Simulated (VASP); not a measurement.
# BaPtO3 (P1) in VASP: single point with PBEsol

Aim: the single point of BaPtO3 with PBEsol.

Everything below comes from runs of VASP 6.6.1. Logs are shortened: lines on timing, memory, paths and dates and some standing lists are left out, and cuts for length are marked.

## (1) The cell of the first run

The typed cell holds 5 atoms: a = 4.161 Å, b = 4.163 Å, c = 4.079 Å, α = 91.54°, β = 89.84°, γ = 88.21°.

## (2) Single point, PBEsol

INCAR reads:

```
SYSTEM = BaPtO3
ALGO = Normal
EDIFF = 1E-6
ENCUT = 520
GGA = PS
ISIF = 2
ISMEAR = 0
LASPH = .TRUE.
LCHARG = .FALSE.
LREAL = .FALSE.
LWAVE = .FALSE.
NBANDS = 27
NELM = 80
PREC = Accurate
SIGMA = 0.15
```

KPOINTS reads:

```
k-points
0
G
  4 4 4
  0 0 0
```

POSCAR reads:

```
BaPtO3
1.0
    4.1607715934      0.0649078205      0.0063204992
    0.0649078205      4.1625645718     -0.0552818305
    0.0063204992     -0.0552818305      4.0789456697
Ba Pt O
1 1 3
Direct
    0.0053600000      0.0159100000      0.0123800000
    0.5127600000      0.4963800000      0.5014100000
    0.4944400000      0.4849800000      0.0550700000
    0.5707400000      0.9975600000      0.5097900000
    0.0142700000      0.5044900000      0.4994400000
```

Potentials or basis: VASP PAW PBE potentials, release 64 (Ba_sv, Pt, O).

The run is started by

```sh
$ cat potpaw_PBE.64/Ba_sv/POTCAR potpaw_PBE.64/Pt/POTCAR potpaw_PBE.64/O/POTCAR > POTCAR
$ mpirun -np 1 vasp_std > vasp.out
```

OUTCAR:

```text
SYSTEM = BaPtO3
   EDIFF = 1E-6
   ENCUT = 520
   GGA = PS
   ISIF = 2
   ISMEAR = 0
   LASPH = .TRUE.
   LREAL = .FALSE.
   NELM = 80
   PREC = Accurate

 ion  position               nearest neighbor table
   1  0.005  0.016  0.012-   4 2.72   4 2.74   5 2.81   3 2.84   3 2.87   5 2.94   5 2.95   5 2.96
                             3 2.97   4 3.11   4 3.11   3 3.12   2 3.42   2 3.54   2 3.54   2 3.60
   2  0.513  0.496  0.501-   3 1.82   5 2.07   4 2.08   5 2.09   4 2.11   3 2.26   1 3.42   1 3.54
                             1 3.54   1 3.60   1 3.62   1 3.64   1 3.64   1 3.65
   3  0.494  0.485  0.055-   2 1.82   2 2.26   1 2.84   1 2.87   1 2.97   1 3.12
   4  0.571  0.998  0.510-   2 2.08   2 2.11   1 2.72   1 2.74   1 3.11   1 3.11
   5  0.014  0.504  0.499-   2 2.07   2 2.09   1 2.81   1 2.94   1 2.95   1 2.96

  LATTYP: Found a triclinic cell.
 ALAT       =     7.1803740234
 B/A-ratio  =     0.5795356382
 C/A-ratio  =     0.5681215424
 COS(alpha) =     0.0028565691
 COS(beta)  =     0.5542366118
 COS(gamma) =     0.5992277284

  Lattice vectors:

 A1 = (  -4.2319999131,  -4.1721905618,  -4.0299843384)
 A2 = (  -4.1607715934,  -0.0649078205,  -0.0063204992)
 A3 = (  -0.0063204992,   0.0552818305,  -4.0789456697)

Analysis of symmetry for initial positions (statically):
=====================================================================
 Subroutine PRICEL returns:
 Original cell was already a primitive cell.

 Routine SETGRP: Setting up the symmetry group for a
 triclinic supercell.

 Subroutine GETGRP returns: Found  1 space group operations
 (whereof  1 operations were pure point group operations)
 out of a pool of  2 trial point group operations.

The static configuration has the point symmetry C_1 .

Analysis of symmetry for dynamics (positions and initial velocities):
=====================================================================
 Subroutine PRICEL returns:
 Original cell was already a primitive cell.

 Routine SETGRP: Setting up the symmetry group for a
 triclinic supercell.

 Subroutine GETGRP returns: Found  1 space group operations
 (whereof  1 operations were pure point group operations)
 out of a pool of  2 trial point group operations.

The dynamic configuration has the point symmetry C_1 .

 Subroutine INISYM returns: Found  1 space group operations
 (whereof  1 operations are pure point group operations),
[... 101 lines left out ...]
   NELM   =     80;   NELMIN=  2; NELMDL= -5     # of ELM steps
   EDIFF  = 0.1E-05   stopping-criterion for ELM
   LREAL  =      F    real-space projection
   EDIFFG = 0.1E-04   stopping-criterion for IOM
   NSW    =      0    number of steps for IOM
   IBRION =     -1    ionic relax: 0-MD 1-quasi-New 2-CG
   NFREE  =      0    steps in history (QN), initial steepest desc. (CG)
   ISIF   =      2    stress and relaxation
   ISYM   =      2    0-nonsym 1-usesym 2-fastsym
   POTIM  = 0.5000    time-step for ionic-motion
   TEBEG  =    0.0;   TEEND  =   0.0 temperature during run
   PSTRESS=    0.0 pullay stress
   NELECT =      38.0000    total number of electrons
   NUPDOWN=      -1.0000    fix difference up-down
   EMIN   =  10.00;   EMAX   =-10.00  energy-range for DOS
   EFERMI =   0.00;   METHOD = LEGACY
   ISMEAR =     0;   SIGMA  =   0.15  broadening in eV -4-tet -1-fermi 0-gaus
   EFERMI_NEDOS =   21; number of points for ismear=-14 and -15
   IALGO  =     38    algorithm
   IMIX   =      4    mixing-type and parameters
     AMIX     =   0.40;   BMIX     =  1.00
     AMIX_MAG =   1.60;   BMIX_MAG =  1.00
  volume/ion in A,a.u.               =      14.12        95.31
  Fermi-wavevector in a.u.,A,eV,Ry     =   1.331589  2.516338 24.124883  1.773129
  Thomas-Fermi vector in A             =   2.460588
   LORBIT       =      0    0 simple, 1 ext, 2 COOP (PROOUT), +10 PAW based schemes
   GGA     = PS    functional components
   LHFCALC =     F    Hartree Fock is set to
   AEXX    =    0.0000 exact exchange contribution
   IVDW    =     0    specifies the selected vdW correction
   LEPSILON=     F    determine dielectric tensor
   LRPA    =     F    only Hartree local field effects (RPA)
 non-spin polarized calculation
 Gauss-broadening in eV      SIGMA  =   0.15
  energy-cutoff  :      520.00
  volume of cell :       70.62
 maximum number of plane-waves:      1916
 NGX is ok and might be reduce to    32
   NGX = 15   NGY = 15   NGZ = 15

 number of electron      38.0000001 magnetization

 Free energy of the ion-electron system (eV)
  ---------------------------------------------------
  ext. energy  EPLUGINS =         0.00000000
  ---------------------------------------------------
  free energy    TOTEN  =       -31.20089635 eV

  energy without entropy =      -31.13704775  energy(sigma->0) =      -31.16897205

 E-fermi :   4.2352     XC(G=0): -11.2910

 val. band max:        4.2195449858   @ k =  -0.0000  -0.0000   0.5000
 cond. band min:       4.2370666629   @ k =   0.5000  -0.2500   0.2500
 fundamental gap:      0.0175216771
 Fermi energy:         4.2352051243

 k-point     1 :       0.0000    0.0000    0.0000
  band No.  band energies     occupation
      1     -21.5340      2.00000
      2     -14.3587      2.00000
      3     -13.3713      2.00000
      4     -12.9706      2.00000
      5      -6.7657      2.00000
      6      -6.6763      2.00000
[... 709 lines left out ...]
     26      12.0837      0.00000
     27      12.7641      0.00000

 [... further k-points ...]

------------------------ aborting loop because EDIFF is reached ----------------------------------------

  FORCE on cell =-STRESS in cart. coord.  units (eV):
  Direction    XX          YY          ZZ          XY          YZ          ZX
  --------------------------------------------------------------------------------------
  -------------------------------------------------------------------------------------
  Total       -0.9148961     -2.3627819      1.9916076     -0.7991351      0.7444582      0.0119836
  in kB      -20.7579628    -53.6088627     45.1873349    -18.1314760     16.8909194      0.2718947
  external PRESSURE =      -9.7264969 kB  Pullay stress =       0.0000000 kB

 VOLUME and BASIS-vectors are now :
 -----------------------------------------------------------------------------
  energy-cutoff  :      520.00
  volume of cell :       70.62
      direct lattice vectors                 reciprocal lattice vectors
     4.160771593  0.064907821  0.006320499     0.240399246 -0.003754223 -0.000423390
     0.064907821  4.162564572 -0.055281830    -0.003754223  0.240338390  0.003263116
     0.006320499 -0.055281830  4.078945670    -0.000423390  0.003263116  0.245206273

 POSITION                                       TOTAL-FORCE (eV/Angst)
 -----------------------------------------------------------------------------------
      0.02341      0.06589      0.04965         0.270504     -0.282861     -0.105797
      2.16887      2.07178      2.02102         0.332519      0.354524      3.799975
      2.08908      2.04781      0.20094        -0.096359     -0.005280     -4.175807
      2.44269      4.16127      2.02787        -0.453817     -0.006372      0.160449
      0.09528      2.07329      2.00939        -0.052847     -0.060011      0.321180
 -----------------------------------------------------------------------------------
    total drift:                               -0.000229     -0.000019      0.000637

  FREE ENERGIE OF THE ION-ELECTRON SYSTEM (eV)
  ---------------------------------------------------
  free  energy   TOTEN  =       -31.2008963476 eV

  energy  without entropy=      -31.1370477466  energy(sigma->0) =      -31.16897205
```

OSZICAR:

```text
N       E                     dE             d eps       ncg     rms          rms(c)
DAV:   1     0.228732524324E+03    0.22873E+03   -0.20263E+04  1944   0.135E+03
DAV:   2    -0.243235136227E+02   -0.25306E+03   -0.24545E+03  2444   0.295E+02
DAV:   3    -0.385741088237E+02   -0.14251E+02   -0.14123E+02  2572   0.707E+01
DAV:   4    -0.387803982995E+02   -0.20629E+00   -0.20599E+00  2649   0.759E+00
DAV:   5    -0.387826665983E+02   -0.22683E-02   -0.22680E-02  2501   0.682E-01    0.325E+01
DAV:   6    -0.325569698470E+02    0.62257E+01   -0.33971E+01  2143   0.432E+01    0.223E+01
DAV:   7    -0.313639517427E+02    0.11930E+01   -0.67010E+00  2109   0.218E+01    0.117E+01
DAV:   8    -0.313562920122E+02    0.76597E-02   -0.16075E+00  2349   0.937E+00    0.532E+00
DAV:   9    -0.312286283594E+02    0.12766E+00   -0.47842E-01  2643   0.466E+00    0.243E+00
DAV:  10    -0.312087039325E+02    0.19924E-01   -0.76665E-02  2331   0.163E+00    0.130E+00
DAV:  11    -0.312059905716E+02    0.27134E-02   -0.91855E-03  2539   0.698E-01    0.878E-01
DAV:  12    -0.312009529153E+02    0.50377E-02   -0.13052E-02  2437   0.745E-01    0.175E-01
DAV:  13    -0.312009067159E+02    0.46199E-04   -0.95333E-04  2214   0.183E-01    0.729E-02
DAV:  14    -0.312008961092E+02    0.10607E-04   -0.79020E-05  2594   0.616E-02    0.179E-02
DAV:  15    -0.312008963476E+02   -0.23840E-06   -0.94766E-06  2216   0.260E-02
   1 F= -.31200896E+02 E0= -.31168972E+02  d E =-.638486E-01
```

stdout:

```text
POSCAR found type information on POSCAR BaPtO
 POSCAR found :  3 types and       5 ions
 scaLAPACK will be used
 -----------------------------------------------------------------------------
|                                                                             |
|                                                                             |
|     You enforced a specific xc type in the INCAR file but a different       |
|     I HOPE YOU KNOW WHAT YOU ARE DOING!                                     |
|                                                                             |
 -----------------------------------------------------------------------------

 LDA part: xc-table for (Slater+PW92), standard interpolation
 POSCAR, INCAR and KPOINTS ok, starting setup
 FFT: planning ... GRIDC
 FFT: planning ... GRID_SOFT
 FFT: planning ... GRID
 WAVECAR not read
 entering main loop
```

Wall time 46 s (1 thread of Intel Xeon Platinum 8259CL at 2.50GHz (Skylake/Cascade Lake), shared host); peak memory 0.22 GiB.

What came out:

* Free energy: -31.2009 eV
* Pressure: -1.0 GPa
* Largest force: 4.177 eV/Å
* Band gap on the k mesh: zero (bands 19 and 20 overlap by 1.15 eV)

Forces on the atoms (eV/Å):
```
Ba   0.271 -0.283 -0.106
Pt   0.333  0.355  3.800
O   -0.096 -0.005 -4.176
O   -0.454 -0.006  0.160
O   -0.053 -0.060  0.321
```

Stress tensor (GPa, compression positive):
```
-2.08 -1.81  0.03
-1.81 -5.36  1.69
 0.03  1.69  4.52
```

Levels at points of the mesh, in eV from the Fermi level:
```
           k point  band 15  band 16  band 17  band 18  band 19  band 20  band 21  band 22  band 23  band 24
(0.00, 0.00, 0.00)    -2.16    -1.94    -1.81    -1.37    -1.08    -0.73    -0.32     3.73     4.10     4.20
(0.50, 0.00, 0.00)    -2.71    -2.45    -1.59    -0.56    -0.11     0.02     1.50     5.71     6.17     7.01
(0.00, 0.50, 0.00)    -2.63    -2.49    -1.70    -0.77    -0.33    -0.18     1.29     5.76     6.11     7.06
(0.50, 0.50, 0.00)    -2.24    -1.03    -0.34    -0.25    -0.24     0.23     4.13     6.18     6.83     8.37
(0.00, 0.00, 0.50)    -2.60    -2.29    -1.60    -0.82    -0.04    -0.02     1.32     5.89     6.11     6.89
(0.50, 0.00, 0.50)    -1.85    -1.26    -0.25    -0.11    -0.05     0.12     4.71     6.17     6.68     7.90
(0.00, 0.50, 0.50)    -1.83    -1.29    -0.46    -0.23    -0.17    -0.06     4.35     6.27     6.69     7.92
(0.50, 0.50, 0.50)    -1.18    -0.96     0.26     0.41     0.42     3.82     4.53     5.14     5.32     5.84
```

Caveat: the k points lie up to 0.39 Å⁻¹ apart, too coarse for converged energies and pressures of a metal; the PAW data sets were made with another functional, which shifts forces and pressure a little; spin-orbit coupling is left out, which moves the levels of the heavy elements.
